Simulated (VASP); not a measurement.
# YRh (Pm-3m) in VASP: a series of runs, part 2 of 2

VASP 6.6.1.

## 3. Relaxation of the atoms, r2SCAN

This run uses another cell than the first one, of 21.13 Å³/atom.

The input, POSCAR:

```
YRh
1.0
    3.4832650600      0.0000000000      0.0000000000
    0.0000000000      3.4832650600      0.0000000000
    0.0000000000      0.0000000000      3.4832650600
Y Rh
1 1
Direct
    0.5000000000      0.5000000000      0.5000000000
    0.0000000000      0.0000000000      0.0000000000
```

The input, INCAR.step1:

```
ALGO = Normal ; EDIFF = 1E-4
ENCUT = 520 ; GGA = PE
ISMEAR = -1 ; LASPH = T
LCHARG = F ; LREAL = F
LWAVE = T ; NELM = 60
PREC = Accurate ; SIGMA = 0.1
```

The input, INCAR.step2:

```
ALGO = Normal ; EDIFF = 1E-7
EDIFFG = -0.01 ; ENCUT = 520
IBRION = 2 ; ISIF = 2
ISMEAR = -1 ; ISTART = 1
LASPH = T ; LCHARG = F
LMIXTAU = T ; LREAL = F
LWAVE = F ; METAGGA = R2SCAN
NELM = 60 ; NSW = 50
PREC = Accurate ; SIGMA = 0.1
```

The input, KPOINTS:

```
k-points
0
Gamma
  10 10 10
```

Potentials or basis: VASP PAW PBE potentials, release 64 (Y_sv, Rh_pv).

On the command line:

```console
cat potpaw_PBE.64/Y_sv/POTCAR potpaw_PBE.64/Rh_pv/POTCAR > POTCAR
cp INCAR.step1 INCAR
mpirun -np 1 vasp_std > vasp.out
cp INCAR.step2 INCAR
mpirun -np 1 vasp_std > vasp.out
```

Wall time 3.5 min (1 thread of Intel Xeon 8481C, shared host); peak memory 0.21 GiB.

It converged, with:

| Item | Value |
| --- | --- |
| Free energy | -46.1770 eV |
| Pressure after relaxing | -5.8 GPa |
| Band gap on the k mesh | zero (bands 13 and 14 overlap by 0.87 eV) |

Final structure:
```
CELL_PARAMETERS angstrom
3.48327 0.00000 0.00000
0.00000 3.48327 0.00000
0.00000 0.00000 3.48327
ATOMIC_POSITIONS crystal
Y 0.50000 0.50000 0.50000
Rh 0.00000 0.00000 0.00000
```

Levels at points of the mesh, in eV from the Fermi level:
| k point | band 11 | band 12 | band 13 | band 14 | band 15 | band 16 |
| --- | --- | --- | --- | --- | --- | --- |
| (0.00, 0.00, 0.00) | -1.63 | -1.63 | -1.63 | 2.42 | 2.42 | 5.90 |
| (0.50, 0.00, 0.00) | -1.82 | -1.82 | -1.34 | 0.36 | 0.77 | 2.53 |
| (0.50, 0.50, 0.00) | -2.52 | -0.59 | 0.31 | 1.60 | 1.60 | 3.02 |
| (0.50, 0.50, 0.50) | -0.86 | -0.86 | -0.86 | -0.55 | -0.55 | 4.93 |

Caveat: the relaxation stopped at its first step, so nothing moved; the PAW data sets were made with another functional, which shifts forces and pressure a little.

## 4. Single point, r2SCAN

This run uses another cell than the first one, of 20.73 Å³/atom.

The input, POSCAR:

```
YRh
1.0
    3.4612184900      0.0000000000      0.0000000000
    0.0000000000      3.4612184900      0.0000000000
    0.0000000000      0.0000000000      3.4612184900
Y Rh
1 1
Direct
    0.5000000000      0.5000000000      0.5000000000
    0.0000000000      0.0000000000      0.0000000000
```

The input, INCAR.step1:

```
ALGO = Normal ; EDIFF = 1E-4
ENCUT = 520 ; GGA = PE
ISMEAR = -1 ; LASPH = T
LCHARG = F ; LREAL = F
LWAVE = T ; NBANDS = 20
NELM = 80 ; PREC = Accurate
SIGMA = 0.1
```

The input, INCAR.step2:

```
ALGO = Normal ; EDIFF = 1E-6
ENCUT = 520 ; ISIF = 2
ISMEAR = -1 ; ISTART = 1
LASPH = T ; LCHARG = F
LMIXTAU = T ; LREAL = F
LWAVE = F ; METAGGA = R2SCAN
NBANDS = 20 ; NELM = 80
PREC = Accurate ; SIGMA = 0.1
```

KPOINTS is that of step 3.

On the command line:

```console
cat potpaw_PBE.64/Y_sv/POTCAR potpaw_PBE.64/Rh_pv/POTCAR > POTCAR
cp INCAR.step1 INCAR
mpirun -np 1 vasp_std > vasp.out
cp INCAR.step2 INCAR
mpirun -np 1 vasp_std > vasp.out
```

Run time: 90 s. Hardware: 1 thread of Intel Xeon 8481C, shared host; peak memory 0.22 GiB.

Results (log left out):

```
Free energy            : -46.2013 eV
Pressure               : -4.0 GPa
Band gap on the k mesh : zero (bands 13 and 14 overlap by 0.89 eV)
```

Levels at points of the mesh, in eV from the Fermi level:
| k point | band 11 | band 12 | band 13 | band 14 | band 15 | band 16 |
| --- | --- | --- | --- | --- | --- | --- |
| (0.00, 0.00, 0.00) | -1.68 | -1.68 | -1.68 | 2.45 | 2.45 | 6.00 |
| (0.50, 0.00, 0.00) | -1.87 | -1.87 | -1.38 | 0.39 | 0.73 | 2.54 |
| (0.50, 0.50, 0.00) | -2.60 | -0.61 | 0.31 | 1.65 | 1.65 | 3.06 |
| (0.50, 0.50, 0.50) | -0.91 | -0.91 | -0.91 | -0.57 | -0.57 | 5.02 |

Caveat: the cell stands under tension; the PAW data sets were made with another functional, which shifts forces and pressure a little.

## 5. Single point, r2SCAN

This run uses another cell than the first one, of 21.13 Å³/atom.

The input, POSCAR:

```
YRh
1.0
    3.4832650600      0.0000000000      0.0000000000
    0.0000000000      3.4832650600      0.0000000000
    0.0000000000      0.0000000000      3.4832650600
Y Rh
1 1
Direct
    0.5000000000      0.5000000000      0.5000000000
    0.0000000000      0.0000000000      0.0000000000
```

The input, INCAR.step1:

```
  ALGO = Normal
  EDIFF = 1E-4
  ENCUT = 520
  GGA = PE
  ISMEAR = -1
  LASPH = True
  LCHARG = False
  LREAL = False
  LWAVE = True
  NBANDS = 20
  NELM = 60
  PREC = Accurate
  SIGMA = 0.1
```

The input, INCAR.step2:

```
  ALGO = Normal
  EDIFF = 1E-6
  ENCUT = 520
  ISIF = 2
  ISMEAR = -1
  ISTART = 1
  LASPH = True
  LCHARG = False
  LMIXTAU = True
  LREAL = False
  LWAVE = False
  METAGGA = R2SCAN
  NBANDS = 20
  NELM = 60
  PREC = Accurate
  SIGMA = 0.1
```

KPOINTS is that of step 4.

On the command line:

```console
cat potpaw_PBE.64/Y_sv/POTCAR potpaw_PBE.64/Rh_pv/POTCAR > POTCAR
cp INCAR.step1 INCAR
mpirun -np 1 vasp_std > vasp.out
cp INCAR.step2 INCAR
mpirun -np 1 vasp_std > vasp.out
```

Wall time 77 s (1 thread of Intel Xeon 6975P-C (Granite Rapids), shared host); peak memory 0.21 GiB.

Results (log left out):

| Item | Value |
| --- | --- |
| Free energy | -46.1770 eV |
| Pressure | -5.8 GPa |
| Band gap on the k mesh | zero (bands 13 and 14 overlap by 0.87 eV) |

Levels at points of the mesh, in eV from the Fermi level:
```
           k point  band 10  band 11  band 12  band 13  band 14  band 15  band 16  band 17
(0.00, 0.00, 0.00)    -3.66    -1.63    -1.63    -1.63     2.42     2.42     5.90     5.90
(0.50, 0.00, 0.00)    -2.35    -1.82    -1.82    -1.34     0.36     0.77     2.53     2.53
(0.50, 0.50, 0.00)    -2.52    -2.52    -0.59     0.31     1.60     1.60     3.02     5.34
(0.50, 0.50, 0.50)    -2.47    -0.86    -0.86    -0.86    -0.55    -0.55     4.93     6.78
```

Caveat: the cell stands under tension; the PAW data sets were made with another functional, which shifts forces and pressure a little.

## 6. Single point, r2SCAN

This run uses another cell than the first one, of 19.54 Å³/atom.

The input, POSCAR:

```
YRh
1.0
    3.3933338900      0.0000000000      0.0000000000
    0.0000000000      3.3933338900      0.0000000000
    0.0000000000      0.0000000000      3.3933338900
Y Rh
1 1
Direct
    0.5000000000      0.5000000000      0.5000000000
    0.0000000000      0.0000000000      0.0000000000
```

The input, INCAR.step1:

```
ALGO = Normal
EDIFF = 1E-4
ENCUT = 520
GGA = PE
ISMEAR = -1
LASPH = True
LCHARG = False
LREAL = False
LWAVE = True
NBANDS = 20
NELM = 100
PREC = Accurate
SIGMA = 0.1
```

The input, INCAR.step2:

```
ALGO = Normal
EDIFF = 1E-6
ENCUT = 520
ISIF = 2
ISMEAR = -1
ISTART = 1
LASPH = True
LCHARG = False
LMIXTAU = True
LREAL = False
LWAVE = False
METAGGA = R2SCAN
NBANDS = 20
NELM = 100
PREC = Accurate
SIGMA = 0.1
```

KPOINTS is that of step 5.

Potentials or basis: VASP PAW PBE potentials, release 64 (Y_sv, Rh_pv).

On the command line:

```console
cat potpaw_PBE.64/Y_sv/POTCAR potpaw_PBE.64/Rh_pv/POTCAR > POTCAR
cp INCAR.step1 INCAR
mpirun -np 1 vasp_std > vasp.out
cp INCAR.step2 INCAR
mpirun -np 1 vasp_std > vasp.out
```

It used 150 s of CPU time on 1 thread of Intel(R) Xeon(R) Processor (Emerald Rapids), with other jobs on the host.

Results (log left out):

* Free energy: -46.2132 eV
* Pressure: 2.7 GPa
* Band gap on the k mesh: zero (bands 13 and 14 overlap by 0.95 eV)

Levels at points of the mesh, in eV from the Fermi level:
| k point | band 10 | band 11 | band 12 | band 13 | band 14 | band 15 | band 16 | band 17 |
| --- | --- | --- | --- | --- | --- | --- | --- | --- |
| (0.00, 0.00, 0.00) | -4.14 | -1.85 | -1.85 | -1.85 | 2.51 | 2.51 | 6.29 | 6.29 |
| (0.50, 0.00, 0.00) | -2.46 | -2.03 | -2.03 | -1.51 | 0.47 | 0.59 | 2.55 | 2.55 |
| (0.50, 0.50, 0.00) | -2.86 | -2.86 | -0.68 | 0.32 | 1.81 | 1.81 | 3.18 | 5.71 |
| (0.50, 0.50, 0.50) | -2.67 | -1.09 | -1.09 | -1.09 | -0.63 | -0.63 | 5.33 | 7.25 |

Caveat: the PAW data sets were made with another functional, which shifts forces and pressure a little.

## 7. Overview

| task | cell | gap on the mesh (eV) | pressure (GPa) |
| --- | --- | --- | --- |
| relaxation of the atoms | atoms relaxed from a = 3.370 Å, 2 atoms | none | 5.4 |
| relaxation of the atoms | atoms relaxed from a = 3.483 Å, 2 atoms | none | -5.8 |
| single point | a = 3.461 Å, 2 atoms | none | -4.0 |
| single point | a = 3.483 Å, 2 atoms | none | -5.8 |
| single point | a = 3.393 Å, 2 atoms | none | 2.7 |

Alike in all rows: level r2SCAN; potentials or basis VASP PAW PBE potentials, release 64 (Y_sv, Rh_pv); no spin polarisation; k mesh 10 × 10 × 10; cutoff (eV) 520; smearing fermi-dirac 0.1 eV.

Caveats: the PAW data sets were made with another functional, which shifts forces and pressure a little; the relaxation stopped at its first step, so nothing moved (at least some runs); the cell stands under tension (at least some runs).

Total energies depend on the potentials used, so only differences within one code and one set of settings carry meaning.
